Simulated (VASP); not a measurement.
# TiRe (Amm2) in VASP: single point with PBEsol

Aim: the single point of TiRe with PBEsol.

All numbers are computed with VASP 6.6.1; they aren't measurements. Logs are shortened: lines on timing, memory, paths and dates and some standing lists are left out, and cuts for length are marked.

### 1 The cell of the first run

It takes space group Amm2 (No. 38, orthorhombic). Conventional cell: a = 3.118 Å, b = 4.410 Å, c = 4.410 Å, α = 90.00°, β = 90.00°, γ = 90.00°. Ti (site symmetry mm2) has 8 Re at 2.37 to 3.06 Å and 6 Ti at 3.12 Å within 3.2 Å. Within 3.2 Å of Re (site symmetry mm2) lie 8 Ti at 2.37 to 3.06 Å and 6 Re at 3.12 Å.

### 2 Single point, PBEsol (atom 1 (Ti) moved by (-0.300, -0.300) A along x and z)

INCAR reads:

```
SYSTEM = TiRe
PREC = Accurate
ENCUT = 560
EDIFF = 1E-6
ISMEAR = 0
SIGMA = 0.15
LREAL = .FALSE.
LASPH = .TRUE.
NELM = 120
ALGO = Normal
ISIF = 2
LWAVE = .FALSE.
LCHARG = .FALSE.
GGA = PS
NBANDS = 20
GGA_COMPAT = .FALSE.
```

KPOINTS reads:

```
Automatic mesh
0
G
  16 16 16
  0 0 0
```

POSCAR reads:

```
TiRe
1.0
    3.1180000000      0.0000000000      0.0000000000
    0.0000000000      3.1180000000      0.0000000000
    0.0000000000      0.0000000000      3.1180000000
Ti Re
1 1
Direct
    0.4037844772      0.5000000000      0.4037844772
    0.0000000000      0.0000000000      0.0000000000
```

Potentials or basis: VASP PAW PBE potentials, release 64 (Ti_sv, Re_sv_GW).

Command:

```bash
cat potpaw_PBE.64/Ti_sv/POTCAR potpaw_PBE.64/Re_sv_GW/POTCAR > POTCAR
mpirun -np 1 vasp_std > vasp.out
```

OUTCAR:

```text
SYSTEM = TiRe
   PREC = Accurate
   ENCUT = 560
   EDIFF = 1E-6
   ISMEAR = 0
   LREAL = .FALSE.
   LASPH = .TRUE.
   NELM = 120
   ISIF = 2
   GGA = PS

 ion  position               nearest neighbor table
   1  0.404  0.500  0.404-   2 2.37   2 2.37   2 2.73   2 2.73   2 2.73   2 2.73   2 3.06   2 3.06

   2  0.000  0.000  0.000-   1 2.37   1 2.37   1 2.73   1 2.73   1 2.73   1 2.73   1 3.06   1 3.06

  LATTYP: Found a simple cubic cell.
 ALAT       =     3.1180000000

  Lattice vectors:

 A1 = (   3.1180000000,   0.0000000000,   0.0000000000)
 A2 = (   0.0000000000,   3.1180000000,   0.0000000000)
 A3 = (   0.0000000000,   0.0000000000,   3.1180000000)

Analysis of symmetry for initial positions (statically):
=====================================================================
 Subroutine PRICEL returns:
 Original cell was already a primitive cell.

 Routine SETGRP: Setting up the symmetry group for a
 simple cubic supercell.

 Subroutine GETGRP returns: Found  4 space group operations
 (whereof  4 operations were pure point group operations)
 out of a pool of 48 trial point group operations.

The static configuration has the point symmetry C_2v.

Analysis of symmetry for dynamics (positions and initial velocities):
=====================================================================
 Subroutine PRICEL returns:
 Original cell was already a primitive cell.

 Routine SETGRP: Setting up the symmetry group for a
 simple cubic supercell.

 Subroutine GETGRP returns: Found  4 space group operations
 (whereof  4 operations were pure point group operations)
 out of a pool of 48 trial point group operations.

The dynamic configuration has the point symmetry C_2v.

 Subroutine INISYM returns: Found  4 space group operations
 (whereof  4 operations are pure point group operations),
 and found     1 'primitive' translations

----------------------------------------------------------------------------------------

                                     Primitive cell

  volume of cell :      30.3130

  direct lattice vectors                    reciprocal lattice vectors
     3.118000000  0.000000000  0.000000000     0.320718409  0.000000000  0.000000000
     0.000000000  3.118000000  0.000000000     0.000000000  0.320718409  0.000000000
     0.000000000  0.000000000  3.118000000     0.000000000  0.000000000  0.320718409

  length of vectors
[... 78 lines left out ...]
   LSORBIT =      F    spin-orbit coupling
   LASPH  =      T    aspherical Exc in radial PAW
   ENCUT  =  560.0 eV  41.16 Ry    6.42 a.u.   6.02  6.02  6.02*2*pi/ulx,y,z
   NELM   =    120;   NELMIN=  2; NELMDL= -5     # of ELM steps
   EDIFF  = 0.1E-05   stopping-criterion for ELM
   LREAL  =      F    real-space projection
   EDIFFG = 0.1E-04   stopping-criterion for IOM
   NSW    =      0    number of steps for IOM
   IBRION =     -1    ionic relax: 0-MD 1-quasi-New 2-CG
   NFREE  =      0    steps in history (QN), initial steepest desc. (CG)
   ISIF   =      2    stress and relaxation
   ISYM   =      2    0-nonsym 1-usesym 2-fastsym
   POTIM  = 0.5000    time-step for ionic-motion
   TEBEG  =    0.0;   TEEND  =   0.0 temperature during run
   PSTRESS=    0.0 pullay stress
   NELECT =      27.0000    total number of electrons
   NUPDOWN=      -1.0000    fix difference up-down
   EMIN   =  10.00;   EMAX   =-10.00  energy-range for DOS
   EFERMI =   0.00;   METHOD = LEGACY
   ISMEAR =     0;   SIGMA  =   0.15  broadening in eV -4-tet -1-fermi 0-gaus
   EFERMI_NEDOS =   21; number of points for ismear=-14 and -15
   IALGO  =     38    algorithm
   IMIX   =      4    mixing-type and parameters
     AMIX     =   0.40;   BMIX     =  1.00
     AMIX_MAG =   1.60;   BMIX_MAG =  1.00
  volume/ion in A,a.u.               =      15.16       102.28
  Fermi-wavevector in a.u.,A,eV,Ry     =   1.575143  2.976589 33.757079  2.481075
  Thomas-Fermi vector in A             =   2.676171
   LORBIT       =      0    0 simple, 1 ext, 2 COOP (PROOUT), +10 PAW based schemes
   GGA     = PS    functional components
   LHFCALC =     F    Hartree Fock is set to
   AEXX    =    0.0000 exact exchange contribution
   IVDW    =     0    specifies the selected vdW correction
   LEPSILON=     F    determine dielectric tensor
   LRPA    =     F    only Hartree local field effects (RPA)
 non-spin polarized calculation
 Gauss-broadening in eV      SIGMA  =   0.15
  energy-cutoff  :      560.00
  volume of cell :       30.31
 maximum number of plane-waves:       934
   NGX = 13   NGY = 13   NGZ = 13

 number of electron      26.9999996 magnetization

 Free energy of the ion-electron system (eV)
  ---------------------------------------------------
  ext. energy  EPLUGINS =         0.00000000
  ---------------------------------------------------
  free energy    TOTEN  =       -23.33698370 eV

  energy without entropy =      -23.30932334  energy(sigma->0) =      -23.32315352

 E-fermi :  10.4887     XC(G=0): -13.1946

 val. band max:       10.4886120748   @ k =   0.1875   0.0625   0.0000
 cond. band min:      10.4891752083   @ k =  -0.1875   0.3125   0.0625
 fundamental gap:      0.0005631335
 Fermi energy:        10.4887379317

 k-point     1 :       0.0000    0.0000    0.0000
  band No.  band energies     occupation
      1     -68.6582      2.00000
      2     -45.2494      2.00000
      3     -30.4305      2.00000
      4     -30.4294      2.00000
      5     -30.4092      2.00000
      6     -21.5449      2.00000
[... 541 lines left out ...]
     19      15.9986      0.00000
     20      19.9224      0.00000

 [... further k-points ...]

------------------------ aborting loop because EDIFF is reached ----------------------------------------

  FORCE on cell =-STRESS in cart. coord.  units (eV):
  Direction    XX          YY          ZZ          XY          YZ          ZX
  --------------------------------------------------------------------------------------
  -------------------------------------------------------------------------------------
  Total        0.4418662      1.7181321      0.4418662      0.0000000      0.0000000      0.8190706
  in kB       23.3546318     90.8110712     23.3546318      0.0000000      0.0000000     43.2915952
  external PRESSURE =      45.8401116 kB  Pullay stress =       0.0000000 kB

 VOLUME and BASIS-vectors are now :
 -----------------------------------------------------------------------------
  energy-cutoff  :      560.00
  volume of cell :       30.31
      direct lattice vectors                 reciprocal lattice vectors
     3.118000000  0.000000000  0.000000000     0.320718409  0.000000000  0.000000000
     0.000000000  3.118000000  0.000000000     0.000000000  0.320718409  0.000000000
     0.000000000  0.000000000  3.118000000     0.000000000  0.000000000  0.320718409

 POSITION                                       TOTAL-FORCE (eV/Angst)
 -----------------------------------------------------------------------------------
      1.25900      1.55900      1.25900         2.645819      0.000000      2.645819
      0.00000      0.00000      0.00000        -2.645819      0.000000     -2.645819
 -----------------------------------------------------------------------------------
    total drift:                                0.000067      0.000000      0.000068

  FREE ENERGIE OF THE ION-ELECTRON SYSTEM (eV)
  ---------------------------------------------------
  free  energy   TOTEN  =       -23.3369837009 eV

  energy  without entropy=      -23.3093233379  energy(sigma->0) =      -23.32315352
```

stdout:

```text
POSCAR found type information on POSCAR TiRe
 POSCAR found :  2 types and       2 ions
 scaLAPACK will be used
 -----------------------------------------------------------------------------
|                                                                             |
|                                                                             |
|     You enforced a specific xc type in the INCAR file but a different       |
|     I HOPE YOU KNOW WHAT YOU ARE DOING!                                     |
|                                                                             |
 -----------------------------------------------------------------------------

 LDA part: xc-table for (Slater+PW92), standard interpolation
 POSCAR, INCAR and KPOINTS ok, starting setup
 FFT: planning ... GRIDC
 FFT: planning ... GRID_SOFT
 FFT: planning ... GRID
 WAVECAR not read
 entering main loop
```

Wall time 5.8 min (1 thread of Intel Xeon Platinum 8375C at 2.90GHz (Ice Lake), shared host); peak memory 0.56 GiB.

What came out:

```
Free energy            : -23.3370 eV
Pressure               : 4.6 GPa
Largest force          : 3.742 eV/Å
Band gap on the k mesh : zero (an odd number of electrons rules out a gap without spin polarisation)
```

Forces on the atoms (eV/Å):
```
Ti   2.646  0.000  2.646
Re  -2.646  0.000 -2.646
```

Stress tensor (GPa, compression positive):
```
2.34 0.00 4.33
0.00 9.08 0.00
4.33 0.00 2.34
```

Levels at points of the mesh, in eV from the Fermi level:
```
           k point  band 10  band 11  band 12  band 13  band 14  band 15  band 16  band 17  band 18  band 19
(0.00, 0.00, 0.00)    -4.36    -3.93    -0.60     0.33     0.46     1.92     3.09     3.87     4.10     5.56
(0.50, 0.00, 0.00)    -3.25    -2.52    -1.10    -0.67     0.10     1.44     2.36     2.50     2.67     4.17
(0.00, 0.50, 0.00)    -3.04    -2.60    -2.06    -0.44     0.13     2.21     2.62     2.90     3.53     3.89
(0.50, 0.50, 0.00)    -4.15    -1.65    -1.64     1.10     1.39     2.73     3.00     3.30     3.72     4.72
(0.50, 0.00, 0.50)    -4.33    -2.11    -2.00     1.04     1.64     2.59     2.64     4.00     4.75     5.47
(0.50, 0.50, 0.50)    -2.52    -2.33    -0.66    -0.25    -0.21     3.00     3.03     3.76     3.76     6.74
```

Caveat: the cell differs from its parent crystal (atom 1 (Ti) moved by (-0.300, -0.300) A along x and z); the stress differs along the axes, from 2 to 9 GPa; the PAW data sets were made with another functional, which shifts forces and pressure a little; spin-orbit coupling is left out, which moves the levels of the heavy elements.
